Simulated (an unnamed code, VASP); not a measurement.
# Cross-check of BaAs2Pd2 between VASP and the unnamed code, part 3 of 3

One calculation is typed for both programs; each brings its own data sets. How far apart do they land? The cell is taken from a series of runs on this material, whose earlier steps may have relaxed, scaled, displaced or heated it; both programs get it as it stands.

VASP 6.6.1 and the unnamed code.

So far: Set-up; VASP: zone-centre phonons, PBEsol.

## 3. The unnamed code: zone-centre phonons, PBEsol

Level of this step: the unnamed code beside VASP: Kohn-Sham DFT, plane waves, PBEsol (unnamed code).

The unnamed code runs on its default PAW (the set named soft_2) files.

The same cell, functional, mesh and smearing now go to the unnamed code, which takes its cutoff from its data sets.

Contents of input.yaml:

```yaml
crystal:
  lattice:
    - [4.3316781035, 0.0, 0.0]
    - [0.0, 4.3316781035, 0.0]
    - [0.0, 0.0, 5.5931360025]
  atoms:
    - { symbol: Ba, position: [0.0, 0.0, 0.0] }
    - { symbol: As, position: [0.5, 0.5, 0.7418801764] }
    - { symbol: As, position: [0.5, 0.5, 0.2581198236] }
    - { symbol: Pd, position: [0.5, 0.0, 0.5] }
    - { symbol: Pd, position: [0.0, 0.5, 0.5] }
kpoints:
  mp_grid: { grid: [8, 8, 6] }
hamiltonian:
  xc: pbesol
scf:
  occupations: { method: methfessel_paxton, width: 0.15 }
output:
  eigenvalues: true
phonons:
  method: dfpt
```

On the command line:

```bash
$ dft run input.yaml --threads 16 --pin off --max-ram 61440MiB --backend cuda --events-out ev --progress --plain --runs-dir out
```

Numbers of over 12 decimals in the logs are rounded to 6 here.

Output:

```text
zone centre: on kpoints.mp_grid the ground state, and the responses unless they are solved on pairs of k-points, stand on 100 of the mesh's 384 k-points, reduced under 4 symmetry operations, with k and −k counted as one. Each operation leaves every solved displacement unchanged or reverses it
Engine: dft, aarch64-unknown-linux-gnu
Pseudopotentials: kind: paw
Pseudopotential: Ba, paw, valence charge 10, recommended cutoff 420 eV (normal), Ba.paw
Pseudopotential: As, paw, valence charge 15, recommended cutoff 420 eV (normal), As.paw
Pseudopotential: Pd, paw, valence charge 18, recommended cutoff 420 eV (normal), Pd.paw
Functional definition: PBEsol
  exchange = pbesol_x
  correlation = pbesol_c
device memory: the entry about to start is reckoned to put 6.6 GiB on a device that reports 182.5 GiB free
GPU FFT provider: cuFFT
GPU libraries: cuBLAS 13.8.1, cuFFT 12.4.0, cuSOLVER 12.3.2
GPU matrix products: emulated (plane waves: as basis.precision tells), large ones in fixed point in workspaces of 1.00 GiB
Crystal: 5 atoms, lattice volume = 104.946 Å³
Basis set: ecut = 420 eV, 2035 PW (Γ), exchange–correlation on 60×60×80 points (8 copies of the dense FFT grid, shifted against one another)
Bands: 46, of which v1, the nominal top of the filled ones, is band 38 counted from 1 (37 counted from 0)
Symmetry: 16 space group operations
k-points: 100 of 384 (irreducible under 4 space group operations, time reversal used)
Non-local potential: Ba, projectors of the file, l = 0: 3, l = 1: 2, l = 2: 2, l = 3: 2
Non-local potential: As, projectors of the file, l = 0: 2, l = 1: 2, l = 2: 3, l = 3: 1
Non-local potential: Pd, projectors of the file, l = 0: 2, l = 1: 2, l = 2: 2, l = 3: 1
PAW form: soft (Blöchl's): semilocal exchange-correlation on the pseudo side does not see the compensation charge
PAW frozen core: Ba, regenerated for the run's functional, and the local potential with it (the file was generated under x = pbe(κ = 0.804, μ = 0.219515), c = pbe(β = 0.066725))
PAW frozen core: As, regenerated for the run's functional, and the local potential with it (the file was generated under x = pbe(κ = 0.804, μ = 0.219515), c = pbe(β = 0.066725))
PAW frozen core: Pd, regenerated for the run's functional, and the local potential with it (the file was generated under x = pbe(κ = 0.804, μ = 0.219515), c = pbe(β = 0.066725))
PAW one-centre angular grid: Ba, 194 points (default); XC on 64 Gauss nodes
PAW one-centre angular grid: As, 590 points (default); XC on 64 Gauss nodes
PAW one-centre angular grid: Pd, 590 points (default); XC on 64 Gauss nodes
Initial density: superposition of atomic densities (neutral atoms: chi_scale 0, normalization atom), corrected by the library's trained network
Initial wavefunctions: pseudopotential atomic-orbital guess
GPU buffer pool allocated for 36000 grid points (all kernels)
GPU transforms: local potential and band sums: pruned to the plane-wave sphere, on 30×30×40
Functional: x = pbesol(κ = 0.804, μ = 0.123457), c = pbesol(β = 0.046)
SCF iter   1: F=—  HF=-29305.880757 eV  |F-HF|=—  |Δ(HF+E_count)|=         —  Δρ=6.99e-3  dr2=4.67e-2  ethr=1.77e-3  ⟨swp⟩=8.5  Hψ=19264  notcnv=0
preconditioner: auto → Resta (q_TF=auto, 2.585 Å⁻¹)  ε∞=7.3  [insulator: Δε(μ)=0.126 eV  Ē_g=8.899 eV  σ=0.150 eV  W_gap=0.64  n_scr=28 (ndim 8)  ℏωp=22.3 eV  f_vac=0.002  D(μ)=0.89/eV (n_scr^D=2)  ε∞_Penn≈7.3]
SCF iter   2: F=—  HF=-29305.868730 eV  |F-HF|=—  |Δ(HF+E_count)|=   1.20e-2  S|Δr|=    0.00e0  Δρ=3.16e-3  dr2=1.04e-2  ethr=6.14e-5  ⟨swp⟩=2.3  Hψ=8781  notcnv=0
SCF iter   3: F=—  HF=-29305.865948 eV  |F-HF|=—  |Δ(HF+E_count)|=   2.78e-3  S|Δr|=    0.00e0  Δρ=5.99e-4  dr2=6.97e-4  ethr=1.37e-5  ⟨swp⟩=2.0  Hψ=6521  notcnv=0
SCF iter   4: F=—  HF=-29305.866002 eV  |F-HF|=—  |Δ(HF+E_count)|=   5.45e-5  S|Δr|=    0.00e0  Δρ=2.05e-4  dr2=7.51e-5  ethr=9.17e-7  ⟨swp⟩=2.2  Hψ=8171  notcnv=0
SCF iter   5: F=—  HF=-29305.865593 eV  |F-HF|=—  |Δ(HF+E_count)|=   4.10e-4  S|Δr|=    0.00e0  Δρ=6.76e-5  dr2=9.31e-6  ethr=9.88e-8  ⟨swp⟩=2.0  Hψ=7633  notcnv=0
SCF iter   6: F=—  HF=-29305.865801 eV  |F-HF|=—  |Δ(HF+E_count)|=   2.08e-4  S|Δr|=    0.00e0  Δρ=2.37e-5  dr2=5.87e-7  ethr=1.23e-8  ⟨swp⟩=2.0  Hψ=7682  notcnv=0  defer=4
SCF iter   7: F=—  HF=-29305.865801 eV  |F-HF|=—  |Δ(HF+E_count)|=   4.47e-8  S|Δr|=    0.00e0  Δρ=1.05e-5  dr2=1.48e-7  ethr=7.73e-10  ⟨swp⟩=2.0  Hψ=8138  notcnv=0  defer=4
SCF iter   8: F=—  HF=-29305.865801 eV  |F-HF|=—  |Δ(HF+E_count)|=   1.68e-9  S|Δr|=    0.00e0  Δρ=1.77e-6  dr2=3.91e-9  ethr=1.95e-10  ⟨swp⟩=2.6  Hψ=7580  notcnv=0  defer=5
SCF iter   9: F=—  HF=-29305.865801 eV  |F-HF|=—  |Δ(HF+E_count)|=  5.82e-10  S|Δr|=    0.00e0  Δρ=5.11e-7  dr2=4.55e-10  ethr=5.15e-12  ⟨swp⟩=2.1  Hψ=8293  notcnv=0  defer=5
SCF iter  10: F=-29305.865801 eV  HF=-29305.865801 eV  |F-HF|=1.46e-11  |Δ(HF+E_count)|=  2.91e-11  S|Δr|=    0.00e0  Δρ=7.74e-8  dr2=8.48e-12  ethr=1.00e-12  ⟨swp⟩=10.8  Hψ=28342  notcnv=0
SCF 1 converged in 10 iterations: F = -29305.865801 eV  dr2 = 8.48e-12
  greatest PAW one-centre occupation: 0.999 electrons in one spin orbital (limit 2), on the As atom at site 2 (counted from 0), in its partial waves of l = 2
device memory: the entry about to start is reckoned to put 0.1 GiB (of the 0.3 GiB reckoned in all, the device holds 0.2 GiB already) on a device that reports 182.3 GiB free
device memory: the entry about to start is reckoned to put 3.0 GiB on a device that reports 182.3 GiB free
NSCF: frozen V_eff on 60 k-points, pencils in batches of 32, up to order 184
device memory: the entry about to start is reckoned to put 3.0 GiB on a device that reports 182.3 GiB free
NSCF: frozen V_eff on 60 k-points
device memory: the entry about to start is reckoned to put 10.6 GiB (of the 10.8 GiB reckoned in all, the device holds 0.1 GiB already) on a device that reports 182.2 GiB free
DFPT response loops at q = (0, 0, 0) (fractional): preconditioner auto → Kerker (q_TF=auto, 2.585 Å⁻¹) (partly filled bands, converged f_vac=0.000); β = 1.00, the filter's whole step (`scf.mixing.beta` (0.50) is not read by the response loops under this deck's `scf.mixing.preconditioner`; to damp them name `kerker` or `kerker_dos`, under which they read `scf.mixing.beta`, and type it under 1.00, their step now; both keys bind the ground state too); Anderson in place of MSR1; while a model of the screening serves, it and β = 1 on shorter waves in the place of filter and β
SCF converged after 10 iterations
Stability not checked: this state was not tested for a lower state beside it, because cold or Methfessel-Paxton smearing, or corrected tetrahedra, fill the levels in a way that the test cannot read (fill_not_monotonic; see scf.lower_state_search)
Free energy (F): -29305.865801 eV
Harris-Foulkes:  -29305.865801 eV  (|F-HF|=1.46e-11)
Internal energy: -29305.873214 eV  (E = F + TS)
E sigma→0 (E₀):  -29305.867654 eV
Entropy (-TS):   0.007413 eV (1.483 meV/atom)
Fermi energy:    13.528600 eV
--- Per-component energies (eV) ---
  E_band       = -876.646904
  E_kinetic    = 1408.522876
  E_local      = -9547.333755  (includes V_loc(G=0)·N_el)
  E_nonlocal   = -837.178340
  E_hartree    = 4529.087879
  E_xc         = -662.263839
  E_vxc        = -720.040136  (∫ρ·V_xc dr)
  E_paw        = -16099.155280  (= ΣΔE_a)
  E_vpaw       = -238.793882  (= ΣTr[D̂ρ^β])
  E_aug_tail   = 0.000413  (compensation charges beyond the density's cutoff)
  E_ewald      = -8100.242506
  E_core_change = 2.689339  (= ΣΔE_core)
  E_smearing   = 0.007413  (= −TS)
  E_closure    = 0.000000  (closes the sum)
  Σ components = -29305.865801   (vs F -29305.865801, Δ=0.00e0)
--- Band table (eV; the first three rows and the last of 100) ---
  k-point 0: bands = [... 34 lower, 11.3522, 11.7244, 12.6423, 14.7652, 16.0624, 16.0624, 16.2609, 17.8358, ... 4 higher]
  k-point 1: bands = [... 34 lower, 11.4530, 11.7270, 12.6424, 14.5751, 15.7660, 15.7660, 16.0158, 17.1172, ... 4 higher]
  k-point 2: bands = [... 34 lower, 11.7352, 11.8153, 12.6424, 14.1798, 14.7331, 15.3674, 15.3674, 16.5674, ... 4 higher]
  k-point 99: bands = [... 34 lower, 11.5658, 11.7595, 12.4320, 13.2910, 13.2910, 14.6872, 15.5218, 18.8228, ... 4 higher]
--- Phonons (Γ-DFPT): 7 representative perturbations + reference (Σ response iterations 35) ---
  ASR residual: 3.717e-5 → 0.000e0 eV/Å²; symmetrization residual: 1.427e-10 eV/Å²
  ASR residual per site (eV/Å²): 3.26e-5 5.51e-6 5.51e-6 3.72e-5 3.72e-5
  Γ frequencies (cm⁻¹): 0.00 0.00 0.00 83.46 83.46 91.18 99.11 99.11 101.59 138.47 163.61 163.61 203.63 215.96 215.96
  non-analytic LO–TO correction: not included (Born effective charges unavailable; polar crystals: no LO–TO splitting at Γ)
```

Wall time 4.4 s (1 × NVIDIA GB200 with 16 threads of Arm Neoverse V2, shared host); peak memory 2.8 GiB.

## 4. Differences

Known differences besides the potentials themselves: the data sets hold 76 valence electrons in the unnamed code (on its default PAW (the set named soft_2) files) and 40 in VASP; the cutoff is 420 eV in the unnamed code and 500 eV in VASP; the unnamed code makes its cores anew for this functional, VASP keeps those of its PBE data sets. Total energies have different zeros and are not compared.

Both answers:

```tsv
quantity	unnamed code	VASP	difference
optical mode 1 to 2 (cm⁻¹)	83.5	84.3	-1.04 %
optical mode 3 (cm⁻¹)	91.2	94.5	-3.56 %
optical mode 4 to 5 (cm⁻¹)	99.1	102.4	-3.18 %
optical mode 6 (cm⁻¹)	101.6	103.4	-1.71 %
optical mode 7 (cm⁻¹)	138.5	140.4	-1.40 %
optical mode 8 to 9 (cm⁻¹)	163.6	165.6	-1.20 %
optical mode 10 (cm⁻¹)	203.6	206.5	-1.41 %
optical mode 11 to 12 (cm⁻¹)	216.0	217.8	-0.85 %
```

Modes are paired by rising frequency, not by their patterns, so a pair may set unlike modes beside each other; they are those without the splitting of longitudinal modes.

## 5. Outcome

```yaml
r_m_s_difference_of_the_optical_zone_centre_modes_each_program_s_sorted_by_frequency_zone_centre_phonons_pbesol: 2.3 cm⁻¹
difference_in_optical_mode_3_zone_centre_phonons_pbesol: -3.6 %
```

**Reading.** The r.m.s. difference of the optical zone-centre modes, each program's sorted by frequency is 2.3 cm⁻¹ (zone-centre phonons, PBEsol). The data sets hold unlike numbers of valence electrons (76 in the unnamed code and 40 in VASP), so part of the differences may come from the potentials. Among the rows given in per cent, the largest difference of the zone-centre phonons, PBEsol pair is in optical mode 3, -3.6 %. Such differences can come from data sets, numerical settings and the points named under the comparisons, not from the functional's error against experiment.

[Lines on the potential files, build, host, timing and source positions are cut from VASP's logs without a mark.]

[Logs are printed without paths, hosts, clocks, repeated set-up lines and the standing remarks that a program may print on its own settings, such as how far it seeks lower states.]

[Hosts, paths, dates, database ids (printed as entryN), source tags and the programs' standing remarks are cut or masked in the printed files.]

[VASP runs that did not converge can be left out without a line of their own.]
